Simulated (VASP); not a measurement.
BaCuSO:

```
Ba Cu S O
1.0
     1.98668   -6.35952    0.00000
     1.98668    6.35952    0.00000
     0.00000    0.00000    6.14363
Ba Cu S O
2 2 2 2
Direct
  0.10369 0.89631 0.25000
  0.89631 0.10369 0.75000
  0.60299 0.39700 0.75000
  0.39700 0.60299 0.25000
  0.18370 0.81630 0.75000
  0.81630 0.18370 0.25000
  0.50000 0.50000 0.00000
  0.50000 0.50000 0.50000
```

The cell comes from a database or a generator and needn't be the stable form of this composition.

```yaml
Program: VASP 6.6.1
Task: single point
Functional: PBE
Potentials_or_basis: VASP PAW PBE potentials, release 64 (Ba_sv, Cu, S, O)
Cutoff: 520 eV
k_mesh: 7 × 7 × 5
Occupations: fermi-dirac, width 0.05 eV
Spin: no spin polarisation
```

On this cell: pressure 0.5 GPa; largest force 0.116 eV/Å; band gap on the k mesh none (metal or under the smearing width).

The same run follows on a disturbed copy (atoms moved at random, drawn with an rms of 0.05 Å):

```
Ba Cu S O
1.0
     1.98668   -6.35952    0.00000
     1.98668    6.35952    0.00000
     0.00000    0.00000    6.14363
Ba Cu S O
2 2 2 2
Direct
  0.11954 0.91157 0.25071
  0.88750 0.09621 0.74963
  0.60816 0.40149 0.74825
  0.39576 0.59975 0.25628
  0.18890 0.81832 0.74792
  0.81992 0.18654 0.25562
  0.50813 0.50777 0.00010
  0.51235 0.51910 0.50758
```

Question: What does the disturbed cell give?

Answer: The energy (extrapolated to zero smearing) moves by +3.1 meV/atom; pressure 0.5 GPa; largest force 0.273 eV/Å; band gap on the k mesh none (metal or under the smearing width).

Forces on the atoms (eV/Å):
```
Ba  -0.096 -0.023 -0.084
Ba   0.186  0.057  0.192
Cu  -0.060  0.008  0.115
Cu   0.197  0.081 -0.161
S    0.049 -0.013  0.050
S   -0.110  0.117 -0.128
O   -0.046 -0.038  0.134
O   -0.120 -0.189 -0.118
```

Stress tensor (GPa, compression positive):
```
 0.40  0.08  0.05
 0.08  0.51 -0.26
 0.05 -0.26  0.55
```

Caveats: the run has no spin polarisation; semilocal functionals often make such compounds metallic where correlation or magnetic order opens a gap, which also shifts bond lengths.

Run times: of two timed runs behind this (PBE single point; inputs of 8 atoms), the shorter needed 12 min of wall time and the longer 27 min, on one MPI rank of Intel Xeon Platinum 8259CL (Skylake/Cascade Lake). Launch command: `mpirun -np 1 vasp_std > vasp.out`. The hosts were shared with other jobs, which can slow a run.
